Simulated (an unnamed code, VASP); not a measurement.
# WS2 in two plane-wave programs, part 2 of 3

Wanted: the spread between two codes on one cell, functional and k mesh. The cell is taken from a series of runs on this material, whose earlier steps may have relaxed, scaled, displaced or heated it; both programs get it as it stands.

VASP 6.6.1 and the unnamed code.

So far: Set-up; the unnamed code: zone-centre phonons, LDA.

### Step 3. VASP: zone-centre phonons, LDA

Level of this step: LDA, no spin polarisation; plane waves and PAW (W, S) (VASP).

The same cell, functional (in two slightly different forms) and mesh now go to VASP, with its own data sets.

Lines of VASP's logs that name or quote its potential files are left out.

The input, INCAR:

```
SYSTEM = WS2
PREC = Accurate
ENCUT = 600
EDIFF = 1E-08
NELM = 120
ISMEAR = 0
SIGMA = 0.01
LREAL = .FALSE.
ALGO = Normal
GGA = CA
NBANDS = 24
LASPH = .TRUE.
LORBIT = 11
LWAVE = .FALSE.
LCHARG = .FALSE.
ISIF = 2
IBRION = 8
LEPSILON = .TRUE.
GGA_COMPAT = .FALSE.
EFERMI = MIDGAP
KPAR = 2
```

The input, POSCAR:

```
WS2
1.0
    3.1266346680      0.0000000000      0.0000000000
   -1.5633173340      2.7077450509      0.0000000000
    0.0000000000      0.0000000000     12.1689513973
W S
2 4
Direct
    0.3333333333      0.6666666667      0.2500000000
    0.6666666667      0.3333333333      0.7500000000
    0.3333333333      0.6666666667      0.6213650972
    0.6666666667      0.3333333333      0.1213650972
    0.3333333333      0.6666666667      0.8786349028
    0.6666666667      0.3333333333      0.3786349028
```

The input, KPOINTS:

```
Automatic mesh
0
Gamma
6 6 2
0 0 0
```

Potentials, in the order of the species: W and S (LDA family, release 64).

Launch:

```
$ mpirun -np 2 vasp_std
```

The log of the run:

```text
[banner, memory and clock lines left out]
running    2 mpi-ranks, on    1 nodes
 distrk:  each k-point on    1 cores,    2 groups
 distr:  one band on    1 cores,    1 groups

 POSCAR found type information on POSCAR W S
 POSCAR found :  2 types and       6 ions
 LDA part: xc-table for (Slater(with rela. corr.)+CA(PZ))
 , standard interpolation
 POSCAR, INCAR and KPOINTS ok, starting setup
 FFT: planning ... GRIDC
 FFT: planning ... GRID_SOFT
 FFT: planning ... GRID
 WAVECAR not read
 entering main loop
       N       E                     dE             d eps       ncg     rms          rms(c)
DAV:   1     0.198642303779E+03    0.19864E+03   -0.17796E+04   672   0.150E+03
DAV:   2    -0.390840184588E+02   -0.23773E+03   -0.22885E+03   904   0.290E+02
DAV:   3    -0.550948500324E+02   -0.16011E+02   -0.15908E+02   920   0.711E+01
DAV:   4    -0.553873853587E+02   -0.29254E+00   -0.29205E+00   872   0.104E+01
DAV:   5    -0.553944329407E+02   -0.70476E-02   -0.70452E-02   912   0.150E+00    0.412E+01
DAV:   6    -0.531396733514E+02    0.22548E+01   -0.95036E+00   952   0.151E+01    0.185E+01
DAV:   7    -0.528416610035E+02    0.29801E+00   -0.33367E+00   880   0.102E+01    0.850E+00
DAV:   8    -0.526925475513E+02    0.14911E+00   -0.49152E-01   928   0.443E+00    0.136E+00
DAV:   9    -0.526889956283E+02    0.35519E-02   -0.69299E-02   920   0.143E+00    0.476E-01
DAV:  10    -0.526870095996E+02    0.19860E-02   -0.14606E-02   952   0.659E-01    0.296E-01
DAV:  11    -0.526869012919E+02    0.10831E-03   -0.19152E-03   928   0.257E-01    0.703E-02
DAV:  12    -0.526868416139E+02    0.59678E-04   -0.31263E-04   952   0.110E-01    0.423E-02
DAV:  13    -0.526868424034E+02   -0.78955E-06   -0.25552E-05   872   0.283E-02    0.814E-03
DAV:  14    -0.526868419028E+02    0.50060E-06   -0.27619E-06   976   0.871E-03    0.447E-03
DAV:  15    -0.526868419103E+02   -0.74715E-08   -0.31701E-07   872   0.317E-03    0.359E-03
DAV:  16    -0.526868419007E+02    0.96029E-08   -0.23749E-08   664   0.830E-04
   1 F= -.52686842E+02 E0= -.52686842E+02  d E =0.000000E+00
 Linear response reoptimize wavefunctions to high precision
DAV:   1    -0.526868418991E+02    0.15602E-08   -0.93811E-09   808   0.527E-04
DAV:   2    -0.526868418993E+02   -0.18235E-09   -0.38328E-10   552   0.122E-04
DAV:   3    -0.526868418992E+02    0.13142E-09   -0.57795E-11   512   0.484E-05
 Linear response G [H, r] |phi>, progress :
  Direction:   1
       N       E                     dE             d eps       ncg     rms
RMM:   1    -0.196960132169E+03   -0.19696E+03   -0.22662E+02  1753   0.942E+01
RMM:   2    -0.152364034058E+03    0.44596E+02   -0.21409E+01  1093   0.269E+01
RMM:   3    -0.152762227906E+03   -0.39819E+00   -0.11900E+00  1166   0.410E+00
RMM:   4    -0.152800774479E+03   -0.38547E-01   -0.51813E-02  1189   0.842E-01
RMM:   5    -0.152802700821E+03   -0.19263E-02   -0.47425E-03  1215   0.201E-01
RMM:   6    -0.152802912548E+03   -0.21173E-03   -0.46350E-04  1242   0.515E-02
RMM:   7    -0.152802923610E+03   -0.11062E-04   -0.45187E-05  1271   0.142E-02
RMM:   8    -0.152802924261E+03   -0.65145E-06    0.21260E-04  1316   0.480E-03
RMM:   9    -0.152802925569E+03   -0.13078E-05   -0.95078E-05  1350   0.252E-03
RMM:  10    -0.152802924838E+03    0.73079E-06    0.31221E-05  1230   0.179E-03
RMM:  11    -0.152802924876E+03   -0.38247E-07    0.55290E-05  1096   0.163E-03
RMM:  12    -0.152802925081E+03   -0.20448E-06    0.44610E-05   992   0.159E-03
RMM:  13    -0.152802924588E+03    0.49282E-06   -0.41779E-06   969   0.157E-03
RMM:  14    -0.152802925536E+03   -0.94741E-06    0.18894E-06   964   0.156E-03
 Linear response G [H, r] |phi>, progress :
  Direction:   2
       N       E                     dE             d eps       ncg     rms
RMM:   1    -0.211619509144E+03   -0.21162E+03   -0.45182E+02  1748   0.921E+01
RMM:   2    -0.161207639130E+03    0.50412E+02   -0.20404E+01  1116   0.252E+01
RMM:   3    -0.161689995314E+03   -0.48236E+00   -0.14533E+00  1174   0.388E+00
RMM:   4    -0.161723351287E+03   -0.33356E-01   -0.49846E-02  1183   0.783E-01
RMM:   5    -0.161724741230E+03   -0.13899E-02   -0.46654E-03  1230   0.190E-01
RMM:   6    -0.161724874320E+03   -0.13309E-03   -0.28262E-04  1238   0.458E-02
RMM:   7    -0.161724881448E+03   -0.71283E-05   -0.69263E-05  1282   0.137E-02
RMM:   8    -0.161724881259E+03    0.18958E-06    0.17458E-04  1321   0.498E-03
RMM:   9    -0.161724881850E+03   -0.59128E-06   -0.53208E-04  1348   0.294E-03
RMM:  10    -0.161724883577E+03   -0.17266E-05    0.21396E-04  1206   0.228E-03
RMM:  11    -0.161724882100E+03    0.14768E-05    0.51558E-05  1077   0.215E-03
RMM:  12    -0.161724883799E+03   -0.16989E-05    0.17083E-04   985   0.212E-03
RMM:  13    -0.161724881541E+03    0.22582E-05    0.35325E-05   976   0.210E-03
 Linear response G [H, r] |phi>, progress :
  Direction:   3
       N       E                     dE             d eps       ncg     rms
[...]
RMM:   4    -0.404196599854E+01   -0.91648E-01   -0.12257E-01  2149   0.157E+00    0.409E-01
RMM:   5    -0.407058900474E+01   -0.28623E-01   -0.60657E-03  2202   0.417E-01    0.600E-02
RMM:   6    -0.406684682818E+01    0.37422E-02   -0.25075E-04  2249   0.794E-02    0.251E-02
RMM:   7    -0.406614184463E+01    0.70498E-03   -0.50666E-05  2263   0.247E-02    0.120E-02
[...]
RMM:   3    -0.109802500080E+00    0.54541E-03   -0.46325E-04  3181   0.885E-02    0.112E-01
RMM:   4    -0.109641452444E+00    0.16105E-03   -0.36594E-04  3143   0.923E-02    0.143E-02
RMM:   5    -0.109686427496E+00   -0.44975E-04   -0.10863E-05  3425   0.125E-02    0.392E-03
RMM:   6    -0.109698876381E+00   -0.12449E-04   -0.36692E-07  3386   0.302E-03    0.553E-04
RMM:   7    -0.109698110101E+00    0.76628E-06    0.95655E-07  3559   0.678E-04    0.190E-04
RMM:   8    -0.109697485677E+00    0.62442E-06    0.21340E-07  3667   0.239E-04    0.487E-05
RMM:   9    -0.109697385008E+00    0.10067E-06   -0.13665E-07  3699   0.857E-05    0.223E-05
RMM:  10    -0.109697353231E+00    0.31777E-07   -0.79898E-08  3743   0.485E-05    0.611E-06
RMM:  11    -0.109697373228E+00   -0.19997E-07   -0.59669E-08  3715   0.373E-05    0.189E-06
RMM:  12    -0.109697381556E+00   -0.83284E-08   -0.50730E-08  3733   0.334E-05    0.678E-07
 first order change of Fermi-energy  -0.73821E-04
 force on displaced ion       1 direction 1 : -22.547   0.003   0.000
 Born effective charge ion    1 direction 1 :  -0.800   0.002   0.000
 Linear response progress:
  Degree of freedom:   2/  4
       N       E                     dE             d eps       ncg     rms          rms(c)
RMM:   1    -0.169103171056E+00   -0.16910E+00   -0.17906E-01  1454   0.165E+00
RMM:   2    -0.149139460660E+00    0.19964E-01   -0.94105E-03  1082   0.443E-01    0.198E-01
RMM:   3    -0.148272290262E+00    0.86717E-03   -0.11436E-03  1137   0.123E-01    0.118E-01
RMM:   4    -0.148112933613E+00    0.15936E-03   -0.18071E-04  1076   0.885E-02    0.488E-02
RMM:   5    -0.148244498836E+00   -0.13157E-03    0.51598E-05  1147   0.262E-02    0.145E-02
RMM:   6    -0.148288868877E+00   -0.44370E-04   -0.33755E-05  1148   0.116E-02    0.203E-03
RMM:   7    -0.148293623781E+00   -0.47549E-05   -0.15416E-05  1236   0.206E-03    0.157E-03
RMM:   8    -0.148291339451E+00    0.22843E-05   -0.21198E-06  1210   0.443E-04    0.665E-04
RMM:   9    -0.148294277304E+00   -0.29379E-05   -0.13223E-06  1226   0.304E-04    0.248E-04
RMM:  10    -0.148293813415E+00    0.46389E-06   -0.20511E-07  1298   0.904E-05    0.974E-05
RMM:  11    -0.148293632813E+00    0.18060E-06   -0.12210E-07  1321   0.493E-05    0.139E-05
RMM:  12    -0.148293671071E+00   -0.38258E-07    0.54895E-08  1334   0.363E-05    0.525E-06
RMM:  13    -0.148293662322E+00    0.87495E-08    0.37763E-08  1331   0.310E-05    0.101E-06
 first order change of Fermi-energy   0.66108E-06
 force on displaced ion       1 direction 3 :   0.000   0.000 -33.704
 Born effective charge ion    1 direction 3 :   0.000   0.000  -0.557
 Linear response progress:
  Degree of freedom:   3/  4
       N       E                     dE             d eps       ncg     rms          rms(c)
RMM:   1    -0.926696401681E-01   -0.92670E-01    0.42694E-03  4410   0.170E+00
RMM:   2    -0.912337748354E-01    0.14359E-02   -0.22586E-03  3141   0.282E-01    0.128E-01
RMM:   3    -0.914956985280E-01   -0.26192E-03   -0.20192E-04  3459   0.582E-02    0.754E-02
RMM:   4    -0.918506664568E-01   -0.35497E-03   -0.11318E-04  3341   0.441E-02    0.114E-02
RMM:   5    -0.917499090337E-01    0.10076E-03   -0.87866E-06  3527   0.126E-02    0.472E-03
RMM:   6    -0.917435937423E-01    0.63153E-05    0.30119E-08  3661   0.264E-03    0.193E-03
RMM:   7    -0.917592437874E-01   -0.15650E-04   -0.38548E-06  3451   0.150E-03    0.504E-04
RMM:   8    -0.917584620616E-01    0.78173E-06    0.74781E-07  3663   0.413E-04    0.126E-04
RMM:   9    -0.917580512759E-01    0.41079E-06   -0.44431E-07  3790   0.139E-04    0.724E-05
RMM:  10    -0.917576849044E-01    0.36637E-06   -0.47165E-08  3757   0.766E-05    0.104E-05
RMM:  11    -0.917577725744E-01   -0.87670E-07   -0.16491E-07  3873   0.513E-05    0.654E-06
RMM:  12    -0.917577960889E-01   -0.23514E-07    0.79881E-08  3849   0.437E-05    0.135E-06
RMM:  13    -0.917577966897E-01   -0.60080E-09    0.39603E-08  3550   0.409E-05    0.598E-07
 first order change of Fermi-energy  -0.17990E-06
 force on displaced ion       3 direction 1 : -10.939  -0.000  -0.001
 Born effective charge ion    3 direction 1 :   0.378  -0.001  -0.000
 Linear response progress:
  Degree of freedom:   4/  4
       N       E                     dE             d eps       ncg     rms          rms(c)
RMM:   1    -0.155146743917E+00   -0.15515E+00    0.62113E-03  1524   0.181E+00
RMM:   2    -0.149070140197E+00    0.60766E-02   -0.39186E-03  1097   0.353E-01    0.357E-01
RMM:   3    -0.149023743228E+00    0.46397E-04   -0.67031E-04  1159   0.105E-01    0.255E-01
RMM:   4    -0.149166923396E+00   -0.14318E-03   -0.20090E-04  1157   0.600E-02    0.357E-02
RMM:   5    -0.149198407289E+00   -0.31484E-04   -0.12436E-04  1161   0.309E-02    0.117E-02
RMM:   6    -0.149176707309E+00    0.21700E-04    0.29015E-06  1205   0.959E-03    0.323E-03
RMM:   7    -0.149178356045E+00   -0.16487E-05    0.11712E-06  1250   0.229E-03    0.201E-03
RMM:   8    -0.149183241880E+00   -0.48858E-05    0.28923E-06  1260   0.117E-03    0.655E-04
RMM:   9    -0.149184906758E+00   -0.16649E-05    0.20413E-07  1263   0.451E-04    0.281E-04
RMM:  10    -0.149184945015E+00   -0.38257E-07    0.44083E-07  1308   0.212E-04    0.183E-04
RMM:  11    -0.149184921483E+00    0.23532E-07    0.53652E-07  1308   0.130E-04    0.872E-05
RMM:  12    -0.149184966654E+00   -0.45171E-07    0.12223E-07  1361   0.973E-05    0.274E-05
RMM:  13    -0.149185041394E+00   -0.74740E-07    0.43688E-07  1337   0.673E-05    0.632E-06
RMM:  14    -0.149185045515E+00   -0.41212E-08    0.57667E-07  1378   0.580E-05    0.258E-06
RMM:  15    -0.149185043811E+00    0.17039E-08    0.53873E-07  1383   0.538E-05    0.112E-06
RMM:  16    -0.149185045018E+00   -0.12068E-08    0.53694E-07  1163   0.524E-05    0.382E-07
RMM:  17    -0.149185046094E+00   -0.10755E-08    0.54891E-07   973   0.521E-05    0.271E-07
RMM:  18    -0.149185045976E+00    0.11712E-09    0.53162E-07   956   0.520E-05    0.155E-07
RMM:  19    -0.149185046729E+00   -0.75280E-09    0.54565E-07   953   0.520E-05    0.148E-07
RMM:  20    -0.149185046050E+00    0.67968E-09    0.53330E-07   943   0.520E-05    0.123E-07
RMM:  21    -0.149185047219E+00   -0.11693E-08    0.57481E-07   934   0.520E-05    0.137E-07
 first order change of Fermi-energy   0.77056E+00
 force on displaced ion       3 direction 3 :  -0.000  -0.000 -19.145
 Born effective charge ion    3 direction 3 :   0.000  -0.000   0.273
 Born effective charges drift removed
 Linear response finished
```

(Part 2 of 3 ends here.)

[Lines on the potential files, build, host, timing and source positions are cut from VASP's logs without a mark.]

[Logs are printed without paths, hosts, clocks, repeated set-up lines and the standing remarks that a program may print on its own settings, such as how far it seeks lower states.]

[Hosts, paths, dates, database ids (printed as entryN), source tags and the programs' standing remarks are cut or masked in the printed files.]

[VASP runs that did not converge can be left out without a line of their own.]
